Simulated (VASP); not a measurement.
# ZnIr (P-6m2) in VASP: a series of runs

ZnIr is run at these levels: PBEsol; tasks: single point.

Everything below comes from runs of VASP 6.6.1. Logs are shortened: lines on timing, memory, paths and dates and some standing lists are left out, and cuts for length are marked.

### Step 1. The cell of the first run

It takes space group P-6m2 (No. 187, hexagonal). The conventional cell has a = 2.785 Å, b = 2.785 Å, c = 4.029 Å, α = 90.00°, β = 90.00°, γ = 120.00°. Zn (site symmetry -6m2) has 6 Ir at 2.58 Å and 6 Zn at 2.78 Å within 3.4 Å. Within 3.4 Å of Ir (site symmetry -6m2) lie 6 Zn at 2.58 Å and 6 Ir at 2.78 Å.

### Step 2. Single point, PBEsol (uniaxial strain along c: -3.0 %, then relaxed in part)

INCAR

```
SYSTEM = ZnIr
ALGO = Fast
EDIFF = 1E-7
ENCUT = 520
GGA = PS
ISIF = 2
ISMEAR = 0
LASPH = .True.
LCHARG = .False.
LREAL = .False.
LWAVE = .False.
NBANDS = 18
NELM = 100
PREC = Accurate
SIGMA = 0.1
```

KPOINTS

```
k-points
0
Gamma
  18 18 10
  0 0 0
```

POSCAR

```
ZnIr
1.0
    2.7849297116      0.0000000000      0.0000000000
   -1.3924648558      2.4118198779      0.0000000000
    0.0000000000      0.0000000000      4.0287907779
Zn Ir
1 1
Direct
    0.6666666667      0.3333333333      0.5000000000
   -0.0000000001      0.0000000001      0.0000000000
```

Potentials or basis: VASP PAW PBE potentials, release 64 (Zn, Ir).

The run is started by

```
$ cat potpaw_PBE.64/Zn/POTCAR potpaw_PBE.64/Ir/POTCAR > POTCAR
$ mpirun -np 1 vasp_std > vasp.out
```

OUTCAR:

```text
SYSTEM = ZnIr
   EDIFF = 1E-7
   ENCUT = 520
   GGA = PS
   ISIF = 2
   ISMEAR = 0
   LASPH = .True.
   LREAL = .False.
   NELM = 100
   PREC = Accurate

 ion  position               nearest neighbor table
   1  0.667  0.333  0.500-   2 2.58   2 2.58   2 2.58   2 2.58   2 2.58   2 2.58
   2  1.000  0.000  0.000-   1 2.58   1 2.58   1 2.58   1 2.58   1 2.58   1 2.58

  LATTYP: Found a hexagonal cell.
 ALAT       =     2.7849297116
 C/A-ratio  =     1.4466400215

  Lattice vectors:

 A1 = (   2.7849297116,   0.0000000000,   0.0000000000)
 A2 = (  -1.3924648558,   2.4118198779,   0.0000000000)
 A3 = (   0.0000000000,   0.0000000000,   4.0287907779)

Analysis of symmetry for initial positions (statically):
=====================================================================
 Subroutine PRICEL returns:
 Original cell was already a primitive cell.

 Routine SETGRP: Setting up the symmetry group for a
 hexagonal supercell.

 Subroutine GETGRP returns: Found 12 space group operations
 (whereof 12 operations were pure point group operations)
 out of a pool of 24 trial point group operations.

The static configuration has the point symmetry D_3h.

Analysis of symmetry for dynamics (positions and initial velocities):
=====================================================================
 Subroutine PRICEL returns:
 Original cell was already a primitive cell.

 Routine SETGRP: Setting up the symmetry group for a
 hexagonal supercell.

 Subroutine GETGRP returns: Found 12 space group operations
 (whereof 12 operations were pure point group operations)
 out of a pool of 24 trial point group operations.

The dynamic configuration has the point symmetry D_3h.

 Subroutine INISYM returns: Found 12 space group operations
 (whereof 12 operations are pure point group operations),
 and found     1 'primitive' translations

----------------------------------------------------------------------------------------

                                     Primitive cell

  volume of cell :      27.0604

  direct lattice vectors                    reciprocal lattice vectors
     2.784929712  0.000000000  0.000000000     0.359075490  0.207312331  0.000000000
    -1.392464856  2.411819878  0.000000000     0.000000000  0.414624661  0.000000000
     0.000000000  0.000000000  4.028790778     0.000000000  0.000000000  0.248213436

  length of vectors
     2.784929712  2.784929712  4.028790778     0.414624661  0.414624661  0.248213436

  position of ions in fractional coordinates (direct lattice)
     0.666666667  0.333333333  0.500000000
     1.000000000  0.000000000  0.000000000

  ion indices of the primitive-cell ions
   primitive index   ion index
                 1           1
                 2           2

----------------------------------------------------------------------------------------

 KPOINTS: k-points

Automatic generation of k-mesh.
 Grid dimensions read from file:
 generate k-points for:   18   18   10

 Generating k-lattice:

  Cartesian coordinates                     Fractional coordinates (reciprocal lattice)
     0.019948638  0.011517352  0.000000000     0.055555556  0.000000000  0.000000000
     0.000000000  0.023034703  0.000000000     0.000000000  0.055555556  0.000000000
     0.000000000  0.000000000  0.024821344     0.000000000  0.000000000  0.100000000

  Length of vectors
     0.023034703  0.023034703  0.024821344

  Shift w.r.t. Gamma in fractional coordinates (k-lattice)
     0.000000000  0.000000000  0.000000000

 Subroutine IBZKPT returns following result:
 ===========================================

 Found    222 irreducible k-points:

 Following reciprocal coordinates:
            Coordinates               Weight
  0.000000  0.000000  0.000000      1.000000
  0.055556  0.000000  0.000000      6.000000
  0.111111  0.000000  0.000000      6.000000
  0.166667  0.000000  0.000000      6.000000
  0.222222 -0.000000  0.000000      6.000000
  0.277778 -0.000000  0.000000      6.000000
[... 16 lines left out ...]
  0.333333  0.111111  0.000000     12.000000
  0.388889  0.111111  0.000000     12.000000
 [... further k-points ...]
   k-points           NKPTS =    222   k-points in BZ     NKDIM =    222   number of bands    NBANDS=     18
   number of dos      NEDOS =    301   number of ions     NIONS =      2
   total plane-waves  NPLWV =  17280
   dimension x,y,z NGX =    24 NGY =   24 NGZ =   30
   dimension x,y,z NGXF=    48 NGYF=   48 NGZF=   60
   ions per type =               1   1
   NGX,Y,Z   is equivalent  to a cutoff of  14.33, 14.33, 12.38 a.u.
   NGXF,Y,Z  is equivalent  to a cutoff of  28.65, 28.65, 24.76 a.u.
 SYSTEM =  ZnIr
   PREC   = accura    normal or accurate (medium, high low for compatibility)
   ISTART =      0    job   : 0-new  1-cont  2-samecut
   ICHARG =      2    charge: 1-file 2-atom 10-const
   ISPIN  =      1    spin polarized calculation?
   LNONCOLLINEAR =      F non collinear calculations
   LSORBIT =      F    spin-orbit coupling
   LASPH  =      T    aspherical Exc in radial PAW
   ENCUT  =  520.0 eV  38.22 Ry    6.18 a.u.   5.18  5.18  7.49*2*pi/ulx,y,z
   NELM   =    100;   NELMIN=  2; NELMDL= -5     # of ELM steps
   EDIFF  = 0.1E-06   stopping-criterion for ELM
   LREAL  =      F    real-space projection
   EDIFFG = 0.1E-05   stopping-criterion for IOM
   NSW    =      0    number of steps for IOM
   IBRION =     -1    ionic relax: 0-MD 1-quasi-New 2-CG
   NFREE  =      0    steps in history (QN), initial steepest desc. (CG)
   ISIF   =      2    stress and relaxation
   ISYM   =      2    0-nonsym 1-usesym 2-fastsym
   POTIM  = 0.5000    time-step for ionic-motion
   TEBEG  =    0.0;   TEEND  =   0.0 temperature during run
   PSTRESS=    0.0 pullay stress
   NELECT =      21.0000    total number of electrons
   NUPDOWN=      -1.0000    fix difference up-down
   EMIN   =  10.00;   EMAX   =-10.00  energy-range for DOS
   EFERMI =   0.00;   METHOD = LEGACY
   ISMEAR =     0;   SIGMA  =   0.10  broadening in eV -4-tet -1-fermi 0-gaus
   EFERMI_NEDOS =   21; number of points for ismear=-14 and -15
   IALGO  =     68    algorithm
   IMIX   =      4    mixing-type and parameters
     AMIX     =   0.40;   BMIX     =  1.00
     AMIX_MAG =   1.60;   BMIX_MAG =  1.00
  volume/ion in A,a.u.               =      13.53        91.31
  Fermi-wavevector in a.u.,A,eV,Ry     =   1.504423  2.842947 30.793914  2.263289
  Thomas-Fermi vector in A             =   2.615405
   LORBIT       =      0    0 simple, 1 ext, 2 COOP (PROOUT), +10 PAW based schemes
   GGA     = PS    functional components
   LHFCALC =     F    Hartree Fock is set to
   AEXX    =    0.0000 exact exchange contribution
   IVDW    =     0    specifies the selected vdW correction
   LEPSILON=     F    determine dielectric tensor
   LRPA    =     F    only Hartree local field effects (RPA)
 non-spin polarized calculation
 RMM-DIIS sequential band-by-band and
 Gauss-broadening in eV      SIGMA  =   0.10
  energy-cutoff  :      520.00
  volume of cell :       27.06
 maximum number of plane-waves:       746
 NGX is ok and might be reduce to    24
   NGX = 11   NGY = 11   NGZ = 15

 number of electron      21.0000003 magnetization

 Free energy of the ion-electron system (eV)
  ---------------------------------------------------
  ext. energy  EPLUGINS =         0.00000000
  ---------------------------------------------------
  free energy    TOTEN  =       -11.71513457 eV

  energy without entropy =      -11.70983626  energy(sigma->0) =      -11.71248542

 E-fermi :   6.5523     XC(G=0): -13.3635

 val. band max:        6.5505461248   @ k =   0.1667   0.1667   0.4000
 cond. band min:       6.5739461080   @ k =   0.2778   0.0556   0.5000
 fundamental gap:      0.0233999832
 Fermi energy:         6.5523011012

 k-point     1 :       0.0000    0.0000    0.0000
  band No.  band energies     occupation
      1      -4.1582      2.00000
      2      -1.3492      2.00000
      3      -0.4894      2.00000
      4      -0.4894      2.00000
      5      -0.1937      2.00000
      6      -0.1937      2.00000
[... 10 lines left out ...]
     17      26.0240      0.00000
     18      26.0258      0.00000

 k-point     2 :       0.0556    0.0000    0.0000
  band No.  band energies     occupation
      1      -4.0607      2.00000
      2      -1.3146      2.00000
      3      -0.5033      2.00000
      4      -0.4712      2.00000
      5      -0.2122      2.00000
      6      -0.2017      2.00000
[... 10 lines left out ...]
     17      25.8795      0.00000
     18      26.7744      0.00000

 k-point     3 :       0.1111    0.0000    0.0000
  band No.  band energies     occupation
      1      -3.7742      2.00000
      2      -1.2230      2.00000
      3      -0.5394      2.00000
      4      -0.4185      2.00000
      5      -0.2667      2.00000
      6      -0.2248      2.00000
[... 10 lines left out ...]
     17      25.8997      0.00000
     18      26.2109      0.00000

 k-point     4 :       0.1667    0.0000    0.0000
  band No.  band energies     occupation
      1      -3.3175      2.00000
      2      -1.1101      2.00000
      3      -0.5773      2.00000
      4      -0.3543      2.00000
      5      -0.3366      2.00000
      6      -0.2602      2.00000
[... 375 lines left out ...]
      4      -0.4301      2.00000
      5      -0.4108      2.00000
      6       0.3136      2.00000
[... 10 lines left out ...]
     17      22.8325      0.00000
     18      25.2953      0.00000

 k-point    23 :       0.3333    0.1111    0.0000
  band No.  band energies     occupation
      1      -1.2077      2.00000
      2      -0.9369      2.00000
      3      -0.8660      2.00000
      4      -0.4414      2.00000
      5      -0.2165      2.00000
      6       0.7403      2.00000
[... 10 lines left out ...]
     17      20.9773      0.00000
     18      24.6335      0.00000

 k-point    24 :       0.3889    0.1111    0.0000
  band No.  band energies     occupation
      1      -1.2060      2.00000
      2      -0.9371      2.00000
      3      -0.8951      2.00000
      4      -0.4609      2.00000
      5      -0.0900      2.00000
      6       1.1141      2.00000
[... 10 lines left out ...]
     17      20.6027      0.00000
     18      23.9570      0.00000

 [... further k-points ...]
[... 5 lines left out ...]
  --------------------------------------------------------------------------------------
  -------------------------------------------------------------------------------------
  Total        0.1438145      0.1438145      1.7671105      0.0000000      0.0000000      0.0000000
  in kB        8.5148949      8.5148949    104.6262041      0.0000000      0.0000000      0.0000000
  external PRESSURE =      40.5519980 kB  Pullay stress =       0.0000000 kB

 VOLUME and BASIS-vectors are now :
 -----------------------------------------------------------------------------
  energy-cutoff  :      520.00
  volume of cell :       27.06
      direct lattice vectors                 reciprocal lattice vectors
     2.784929712  0.000000000  0.000000000     0.359075490  0.207312331  0.000000000
    -1.392464856  2.411819878  0.000000000     0.000000000  0.414624661  0.000000000
     0.000000000  0.000000000  4.028790778     0.000000000  0.000000000  0.248213436

 POSITION                                       TOTAL-FORCE (eV/Angst)
 -----------------------------------------------------------------------------------
      1.39246      0.80394      2.01440        -0.000000      0.000000      0.000000
      2.78493      0.00000      0.00000         0.000000     -0.000000      0.000000
 -----------------------------------------------------------------------------------
    total drift:                                0.000000     -0.000000      0.000000

  FREE ENERGIE OF THE ION-ELECTRON SYSTEM (eV)
  ---------------------------------------------------
  free  energy   TOTEN  =       -11.7151345731 eV

  energy  without entropy=      -11.7098362648  energy(sigma->0) =      -11.71248542
```

Wall time 2 min (1 thread of Intel Xeon Platinum 8175M at 2.50GHz (Skylake/Cascade Lake), shared host); peak memory 0.24 GiB.

What came out:

- Free energy: -11.7151 eV
- Pressure: 4.1 GPa
- Band gap on the k mesh: zero (an odd number of electrons rules out a gap without spin polarisation)

Caveat: the cell differs from its parent crystal (uniaxial strain along c: -3.0 %, then relaxed in part); the stress differs along the axes, from 1 to 10 GPa; the PAW data sets were made with another functional, which shifts forces and pressure a little; spin-orbit coupling is left out, which moves the levels of the heavy elements.

### Step 3. Single point, PBEsol

This run uses another cell than the first one, of 13.68 Å³/atom.

INCAR

```
SYSTEM = ZnIr
PREC = Accurate
ENCUT = 520
EDIFF = 1E-6
ISMEAR = 0
SIGMA = 0.1
LREAL = .False.
LASPH = .True.
NELM = 100
ALGO = Normal
ISIF = 2
LWAVE = .False.
LCHARG = .True.
GGA = PS
LELF = .True.
LVHAR = .True.
NBANDS = 18
```

KPOINTS

```
regular mesh
0
Gamma
  18 18 10
  0 0 0
```

POSCAR

```
ZnIr
1.0
    2.7577456077      0.0000000000      0.0000000000
   -1.3788728038      2.3882777534      0.0000000000
    0.0000000000      0.0000000000      4.1533925545
Zn Ir
1 1
Direct
    0.6666666667      0.3333333333      0.5000000000
    0.0000000000      0.0000000000      0.0000000000
```

Potentials or basis: VASP PAW PBE potentials, release 64 (Zn, Ir).

The run is started by

```
$ cat potpaw_PBE.64/Zn/POTCAR potpaw_PBE.64/Ir/POTCAR > POTCAR
$ mpirun -np 1 vasp_std > vasp.out
```

Wall time 73 s (1 thread of Intel Xeon Platinum 8175M at 2.50GHz (Skylake/Cascade Lake), shared host); peak memory 0.25 GiB.

It converged, with:

```
Free energy            : -11.7417 eV
Pressure               : 0.7 GPa
Band gap on the k mesh : zero (an odd number of electrons rules out a gap without spin polarisation)
```

Stress tensor (GPa, compression positive):
```
0.63 0.00 0.00
0.00 0.63 0.00
0.00 0.00 0.79
```

Levels at points of the mesh, in eV from the Fermi level:
```
           k point  band 7  band 8  band 9  band 10  band 11  band 12  band 13  band 14
(0.00, 0.00, 0.00)   -5.03   -2.69   -2.69    -0.79    -0.03    -0.03     5.59    15.03
(0.50, 0.00, 0.00)   -4.34   -3.83   -1.96    -0.60     1.55     3.77     7.15     7.26
(0.00, 0.00, 0.50)   -6.79   -3.36   -2.52    -2.52    -0.11    -0.11    11.80    14.97
(0.50, 0.00, 0.50)   -4.93   -1.32   -1.28    -1.19     0.65     1.56     4.58     6.43
```

Caveat: the PAW data sets were made with another functional, which shifts forces and pressure a little; spin-orbit coupling is left out, which moves the levels of the heavy elements.

The gap in the log of VASP goes by the Fermi energy; the results here count the filled bands.